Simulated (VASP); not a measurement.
# Tl3Ge under changes of volume

One of the cells (28.803 Å³/atom); the others are scaled copies at fixed shape and fractional positions:

```
Tl Ge
1.0
    -2.68987    2.68987    3.98090
     2.68987   -2.68987    3.98090
     2.68987    2.68987   -3.98090
Tl Ge
3 1
Direct
  0.50000 0.50000 0.00000
  0.25000 0.75000 0.50000
  0.75000 0.25000 0.50000
  0.00000 0.00000 0.00000
```

The cell comes from a database or a generator and needn't be the stable form of this composition.

```yaml
Program: VASP 6.6.1
Functional: PBE
Potentials_or_basis: VASP PAW PBE potentials, release 64 (Tl_d, Ge_d)
Cutoff: 520 eV
k_mesh: 7 × 7 × 7
Occupations: fermi-dirac, width 0.05 eV
Spin: no spin polarisation
```

```tsv
volume (Å³/atom)	energy over the lowest point (meV/atom)	pressure (GPa)
26.544	?	?
27.109	7.02	1.8
27.674	2.06	0.9
28.803	0.00	-0.4
29.368	2.26	-1.0
29.933	6.35	-1.5
```

Question: What does the run at 26.544 Å³/atom give?

Answer: Energy over the lowest point 15.08 meV/atom; pressure 2.7 GPa.

Worked out: A Birch-Murnaghan fit of order 3 (a polynomial in V^(-2/3)) to the other rows has its minimum at 28.48 Å³/atom with B0 = V·E''(V) = 32 GPa and B' = 5.7 at fixed shape and positions, which overstates the stiffness. It gives 15.10 meV/atom at 26.544 Å³/atom, against the run's 15.08, and -dE/dV = 2.8 GPa, against 2.7.

Energies are extrapolated to zero smearing.

Run times: 6 timed runs behind this (PBE equation of state; inputs of 4 atoms) took 75 to 92 s of wall time each (median 86 s), on one MPI rank of AMD EPYC 9R45 (Zen 5). Launch command: `mpirun -np 1 vasp_std > vasp.out`. The hosts were shared with other jobs.
